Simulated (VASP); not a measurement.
# Y3GeS2 (P-3m1) in VASP: further runs, part 2 of 2

VASP 6.6.1. Earlier steps stand in the parts before.

## 4. Single point, PBEsol

The input, INCAR:

```
ALGO = Normal
EDIFF = 1E-6
ENCUT = 520
GGA = PS
ISIF = 2
ISMEAR = 1
LASPH = T
LCHARG = F
LREAL = F
LWAVE = F
NBANDS = 38
NELM = 100
PREC = Accurate
SIGMA = 0.1
```

The input, KPOINTS:

```
k-points
0
Gamma
  6 6 3
```

The input, POSCAR:

```
Y3GeS2
1.0
    4.0274900000      0.0000000000      0.0000000000
   -2.0137400000      3.4879100000      0.0000000000
    0.0000000000      0.0000000000      9.7556600000
Y Ge S
3 1 2
Direct
    0.3333333333      0.6666666667      0.1643900000
    0.6666666667      0.3333333333      0.8356100000
    0.0000000000      0.0000000000      0.5000000000
    0.0000000000      0.0000000000      0.0000000000
    0.3333333333      0.6666666667      0.6584900000
    0.6666666667      0.3333333333      0.3415100000
```

Potentials or basis: VASP PAW PBE potentials, release 64 (Y_sv, Ge_d, S).

Run with:

```
$ cat potpaw_PBE.64/Y_sv/POTCAR potpaw_PBE.64/Ge_d/POTCAR potpaw_PBE.64/S/POTCAR > POTCAR
$ mpirun -np 1 vasp_std > vasp.out
```

OUTCAR:

```text
EDIFF = 1E-6
   ENCUT = 520
   GGA = PS
   ISIF = 2
   ISMEAR = 1
   LASPH = T
   LREAL = F
   NELM = 100
   PREC = Accurate

 ion  position               nearest neighbor table
   1  0.333  0.667  0.164-   4 2.82   4 2.82   4 2.82   6 2.90   6 2.90   6 2.90   2 3.96   2 3.96
                             2 3.96   3 4.02   3 4.02   3 4.02
   2  0.667  0.333  0.836-   4 2.82   4 2.82   4 2.82   5 2.90   5 2.90   5 2.90   1 3.96   1 3.96
                             1 3.96   3 4.02   3 4.02   3 4.02
   3  0.000  0.000  0.500-   5 2.79   6 2.79   5 2.79   6 2.79   6 2.79   5 2.79   1 4.02   2 4.02
                             1 4.02   2 4.02   1 4.02   2 4.02
   4  0.000  0.000  0.000-   1 2.82   2 2.82   1 2.82   2 2.82   2 2.82   1 2.82
   5  0.333  0.667  0.658-   3 2.79   3 2.79   3 2.79   2 2.90   2 2.90   2 2.90
   6  0.667  0.333  0.342-   3 2.79   3 2.79   3 2.79   1 2.90   1 2.90   1 2.90

  LATTYP: Found a hexagonal cell.
 ALAT       =     4.0274900000
 C/A-ratio  =     2.4222679634

  Lattice vectors:

 A1 = (   4.0274900000,   0.0000000000,   0.0000000000)
 A2 = (  -2.0137400000,   3.4879100000,   0.0000000000)
 A3 = (   0.0000000000,   0.0000000000,   9.7556600000)

Analysis of symmetry for initial positions (statically):
=====================================================================
 Subroutine PRICEL returns:
 Original cell was already a primitive cell.

 Routine SETGRP: Setting up the symmetry group for a
 hexagonal supercell.

 Subroutine GETGRP returns: Found 12 space group operations
 (whereof 12 operations were pure point group operations)
 out of a pool of 24 trial point group operations.

The static configuration has the point symmetry D_3d.

Analysis of symmetry for dynamics (positions and initial velocities):
=====================================================================
 Subroutine PRICEL returns:
 Original cell was already a primitive cell.

 Routine SETGRP: Setting up the symmetry group for a
 hexagonal supercell.

 Subroutine GETGRP returns: Found 12 space group operations
 (whereof 12 operations were pure point group operations)
 out of a pool of 24 trial point group operations.

The dynamic configuration has the point symmetry D_3d.

 Subroutine INISYM returns: Found 12 space group operations
 (whereof 12 operations are pure point group operations),
 and found     1 'primitive' translations

----------------------------------------------------------------------------------------

                                     Primitive cell

  volume of cell :     137.0429

  direct lattice vectors                    reciprocal lattice vectors
     4.027490000  0.000000000  0.000000000     0.248293602  0.143351967  0.000000000
    -2.013740000  3.487910000  0.000000000     0.000000000  0.286704645  0.000000000
     0.000000000  0.000000000  9.755660000     0.000000000  0.000000000  0.102504597

  length of vectors
     4.027490000  4.027488666  9.755660000     0.286704551  0.286704645  0.102504597

  position of ions in fractional coordinates (direct lattice)
     0.333333333  0.666666667  0.164390000
     0.666666667  0.333333333  0.835610000
     0.000000000  0.000000000  0.500000000
[... 39 lines left out ...]
 Following reciprocal coordinates:
            Coordinates               Weight
  0.000000  0.000000  0.000000      1.000000
  0.166667 -0.000000  0.000000      6.000000
  0.333333 -0.000000  0.000000      6.000000
  0.500000 -0.000000  0.000000      3.000000
  0.166667  0.166667  0.000000      6.000000
  0.333333  0.166667  0.000000     12.000000
[... 9 lines left out ...]
 -0.166667  0.500000  0.333333     12.000000
  0.333333  0.333333  0.333333      4.000000
   k-points           NKPTS =     17   k-points in BZ     NKDIM =     17   number of bands    NBANDS=     38
   number of dos      NEDOS =    301   number of ions     NIONS =      6
   total plane-waves  NPLWV =  72000
   dimension x,y,z NGX =    30 NGY =   30 NGZ =   80
   dimension x,y,z NGXF=    60 NGYF=   60 NGZF=  160
   ions per type =               3   1   2
   NGX,Y,Z   is equivalent  to a cutoff of  12.38, 12.38, 13.63 a.u.
   NGXF,Y,Z  is equivalent  to a cutoff of  24.77, 24.77, 27.27 a.u.
 SYSTEM =  unknown system
   PREC   = accura    normal or accurate (medium, high low for compatibility)
   ISTART =      0    job   : 0-new  1-cont  2-samecut
   ICHARG =      2    charge: 1-file 2-atom 10-const
   ISPIN  =      1    spin polarized calculation?
   LNONCOLLINEAR =      F non collinear calculations
   LSORBIT =      F    spin-orbit coupling
   LASPH  =      T    aspherical Exc in radial PAW
   ENCUT  =  520.0 eV  38.22 Ry    6.18 a.u.   7.49  7.49 18.14*2*pi/ulx,y,z
   NELM   =    100;   NELMIN=  2; NELMDL= -5     # of ELM steps
   EDIFF  = 0.1E-05   stopping-criterion for ELM
   LREAL  =      F    real-space projection
   EDIFFG = 0.1E-04   stopping-criterion for IOM
   NSW    =      0    number of steps for IOM
   IBRION =     -1    ionic relax: 0-MD 1-quasi-New 2-CG
   NFREE  =      0    steps in history (QN), initial steepest desc. (CG)
   ISIF   =      2    stress and relaxation
   ISYM   =      2    0-nonsym 1-usesym 2-fastsym
   POTIM  = 0.5000    time-step for ionic-motion
   TEBEG  =    0.0;   TEEND  =   0.0 temperature during run
   PSTRESS=    0.0 pullay stress
   NELECT =      59.0000    total number of electrons
   NUPDOWN=      -1.0000    fix difference up-down
   EMIN   =  10.00;   EMAX   =-10.00  energy-range for DOS
   EFERMI =   0.00;   METHOD = LEGACY
   ISMEAR =     1;   SIGMA  =   0.10  broadening in eV -4-tet -1-fermi 0-gaus
   EFERMI_NEDOS =   21; number of points for ismear=-14 and -15
   IALGO  =     38    algorithm
   IMIX   =      4    mixing-type and parameters
     AMIX     =   0.40;   BMIX     =  1.00
     AMIX_MAG =   1.60;   BMIX_MAG =  1.00
  volume/ion in A,a.u.               =      22.84       154.14
  Fermi-wavevector in a.u.,A,eV,Ry     =   1.236156  2.335997 20.790822  1.528082
  Thomas-Fermi vector in A             =   2.370776
   LORBIT       =      0    0 simple, 1 ext, 2 COOP (PROOUT), +10 PAW based schemes
   GGA     = PS    functional components
   LHFCALC =     F    Hartree Fock is set to
   AEXX    =    0.0000 exact exchange contribution
   IVDW    =     0    specifies the selected vdW correction
   LEPSILON=     F    determine dielectric tensor
   LRPA    =     F    only Hartree local field effects (RPA)
 non-spin polarized calculation
 Methfessel and Paxton  Order N= 1 SIGMA  =   0.10
  energy-cutoff  :      520.00
  volume of cell :      137.04
 maximum number of plane-waves:      3715
 NGX is ok and might be reduce to    30
   NGX = 15   NGY = 15   NGZ = 37

 number of electron      59.0000009 magnetization

 Free energy of the ion-electron system (eV)
  ---------------------------------------------------
  ext. energy  EPLUGINS =         0.00000000
  ---------------------------------------------------
  free energy    TOTEN  =       -44.49713634 eV

  energy without entropy =      -44.49378342  energy(sigma->0) =      -44.49601870

 E-fermi :   5.1859     XC(G=0): -10.3717

 val. band max:        5.1836803647   @ k =   0.3333   0.1667   0.3333
 cond. band min:       5.2130525467   @ k =   0.0000   0.0000   0.0000
 fundamental gap:      0.0293721821
 Fermi energy:         5.1858731532

 k-point     1 :       0.0000    0.0000    0.0000
  band No.  band energies     occupation
      1     -38.3048      2.00000
      2     -37.2454      2.00000
      3     -37.2354      2.00000
      4     -18.4176      2.00000
      5     -18.2847      2.00000
      6     -18.2847      2.00000
[... 686 lines left out ...]
     37       8.6003      0.00000
     38       8.8370      0.00000

------------------------ aborting loop because EDIFF is reached ----------------------------------------

  FORCE on cell =-STRESS in cart. coord.  units (eV):
  Direction    XX          YY          ZZ          XY          YZ          ZX
  --------------------------------------------------------------------------------------
  -------------------------------------------------------------------------------------
  Total       -2.7428856     -2.7428877     -2.7926509     -0.0000039     -0.0000000      0.0000000
  in kB      -32.0672622    -32.0672869    -32.6490717     -0.0000460     -0.0000000      0.0000000
  external PRESSURE =     -32.2612069 kB  Pullay stress =       0.0000000 kB

 VOLUME and BASIS-vectors are now :
 -----------------------------------------------------------------------------
  energy-cutoff  :      520.00
  volume of cell :      137.04
      direct lattice vectors                 reciprocal lattice vectors
     4.027490000  0.000000000  0.000000000     0.248293602  0.143351967  0.000000000
    -2.013740000  3.487910000  0.000000000     0.000000000  0.286704645  0.000000000
     0.000000000  0.000000000  9.755660000     0.000000000  0.000000000  0.102504597

 POSITION                                       TOTAL-FORCE (eV/Angst)
 -----------------------------------------------------------------------------------
      0.00000      2.32527      1.60373        -0.000000     -0.000000      0.167842
      2.01375      1.16264      8.15193        -0.000000      0.000000     -0.167842
      0.00000      0.00000      4.87783         0.000000      0.000000     -0.000000
      0.00000      0.00000      0.00000         0.000000      0.000000     -0.000000
      0.00000      2.32527      6.42400        -0.000000     -0.000000      0.063187
      2.01375      1.16264      3.33166         0.000000      0.000000     -0.063187
 -----------------------------------------------------------------------------------
    total drift:                               -0.000000      0.000000      0.000000

  FREE ENERGIE OF THE ION-ELECTRON SYSTEM (eV)
  ---------------------------------------------------
  free  energy   TOTEN  =       -44.4971363420 eV

  energy  without entropy=      -44.4937834156  energy(sigma->0) =      -44.49601870
```

OSZICAR:

```text
N       E                     dE             d eps       ncg     rms          rms(c)
DAV:   1     0.482136205794E+03    0.48214E+03   -0.27912E+04  1600   0.225E+03
DAV:   2     0.244291270438E+02   -0.45771E+03   -0.43854E+03  1412   0.672E+02
DAV:   3    -0.401237849376E+02   -0.64553E+02   -0.63441E+02  1502   0.144E+02
DAV:   4    -0.480546308474E+02   -0.79308E+01   -0.79053E+01  2304   0.438E+01
DAV:   5    -0.482026666279E+02   -0.14804E+00   -0.14795E+00  1720   0.638E+00    0.472E+01
DAV:   6    -0.447256570388E+02    0.34770E+01   -0.10147E+01  2064   0.141E+01    0.313E+01
DAV:   7    -0.446822303564E+02    0.43427E-01   -0.60752E+00  1964   0.127E+01    0.809E+00
DAV:   8    -0.445956936573E+02    0.86537E-01   -0.38868E+00  1816   0.176E+01    0.266E+00
DAV:   9    -0.444973250137E+02    0.98369E-01   -0.79967E-01  1992   0.532E+00    0.119E+00
DAV:  10    -0.444972509524E+02    0.74061E-04   -0.39681E-02  1608   0.112E+00    0.532E-01
DAV:  11    -0.444972191536E+02    0.31799E-04   -0.32858E-03  2192   0.335E-01    0.217E-01
DAV:  12    -0.444971470842E+02    0.72069E-04   -0.78699E-04  1984   0.204E-01    0.676E-02
DAV:  13    -0.444971366300E+02    0.10454E-04   -0.13697E-04  1772   0.635E-02    0.255E-02
DAV:  14    -0.444971385520E+02   -0.19220E-05   -0.19706E-05  2104   0.234E-02    0.364E-02
DAV:  15    -0.444971368795E+02    0.16725E-05   -0.36972E-06  1348   0.196E-02    0.152E-02
DAV:  16    -0.444971363420E+02    0.53753E-06   -0.12912E-06   976   0.103E-02
   1 F= -.44497136E+02 E0= -.44496019E+02  d E =-.335293E-02
```

stdout:

```text
POSCAR found type information on POSCAR Y GeS
 POSCAR found :  3 types and       6 ions
 scaLAPACK will be used
 -----------------------------------------------------------------------------
|                                                                             |
|                                                                             |
|     You enforced a specific xc type in the INCAR file but a different       |
|     I HOPE YOU KNOW WHAT YOU ARE DOING!                                     |
|                                                                             |
 -----------------------------------------------------------------------------

 LDA part: xc-table for (Slater+PW92), standard interpolation
 POSCAR, INCAR and KPOINTS ok, starting setup
 FFT: planning ... GRIDC
 FFT: planning ... GRID_SOFT
 FFT: planning ... GRID
 WAVECAR not read
 entering main loop
```

It took 3.3 min on 1 thread of Intel Xeon 8259CL, shared host; peak memory 0.31 GiB.

What came out:

* Free energy: -44.4971 eV
* Pressure: -3.2 GPa
* Largest force: 0.168 eV/Å
* Band gap on the k mesh: zero (an odd number of electrons rules out a gap without spin polarisation)

Forces in eV/Å, atoms in the order of the input:
```
Y    0.000  0.000  0.168
Y    0.000  0.000 -0.168
Y    0.000  0.000  0.000
Ge   0.000  0.000  0.000
S    0.000  0.000  0.063
S    0.000  0.000 -0.063
```

Caveat: the cell stands under tension; the PAW data sets were made with another functional, which shifts forces and pressure a little.

## 5. Summary

```tsv
smearing	gap on the mesh (eV)	pressure (GPa)	largest force (eV/Å)
methfessel-paxton 0.25 eV	none	-3.2	0.11
methfessel-paxton 0.15 eV	none	-3.2	0.15
methfessel-paxton 0.1 eV	none	-3.2	0.17
```

Alike in all rows: task single point; level PBEsol; potentials or basis VASP PAW PBE potentials, release 64 (Y_sv, Ge_d, S); no spin polarisation; cell as given; k mesh 6 × 6 × 3; cutoff (eV) 520.

Caveats: the cell stands under tension; the PAW data sets were made with another functional, which shifts forces and pressure a little; so wide a smearing shifts energies and pressures (at least some runs).

Total energies depend on the potentials used, so only differences within one code and one set of settings carry meaning.

The gap in the log of VASP goes by the Fermi energy; the results here count the filled bands.